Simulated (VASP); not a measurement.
Energy against volume of K (bcc). Computed with LDA (Ceperley-Alder, Perdew-Zunger), VASP's LDA PAW potentials (set 64) (plane waves; VASP 6.6.1).

| V (Å³/atom) | E (eV/atom) |
|---|---|
| 60.232 | -1.15709 |
| 62.154 | -1.15997 |
| 64.077 | -1.16095 |
| 65.999 | -1.16030 |
| 67.921 | -1.15823 |

**Question.** Fit a third-order Birch-Murnaghan equation of state.

**Answer.** 
```json
{
 "volume_per_atom": "64.22 Å^3/atom",
 "bulk_modulus": "4.5 GPa",
 "pressure_derivative_of_the_bulk_modulus": "3.84",
 "lattice_constant_a": "5.046 Å"
}
```

Measured: bulk modulus 3.8 GPa at 0 K (computed value too high by roughly a fifth), as given by H. Levämäki et al., Physical Review B (2014), arXiv:1402.3671 [corrected for temperature and zero-point phonon effects]; a 5.212 Å at 0 K (computed value off by -3.2 %), as given by Gábor I. Csonka et al., Physical Review B (2009), arXiv:0903.4037 [low-temperature or extrapolated to 0 K; zero-point anharmonic expansion removed].

The compound is K in the bcc structure. It was relaxed first, which changed the volume by -13 %.
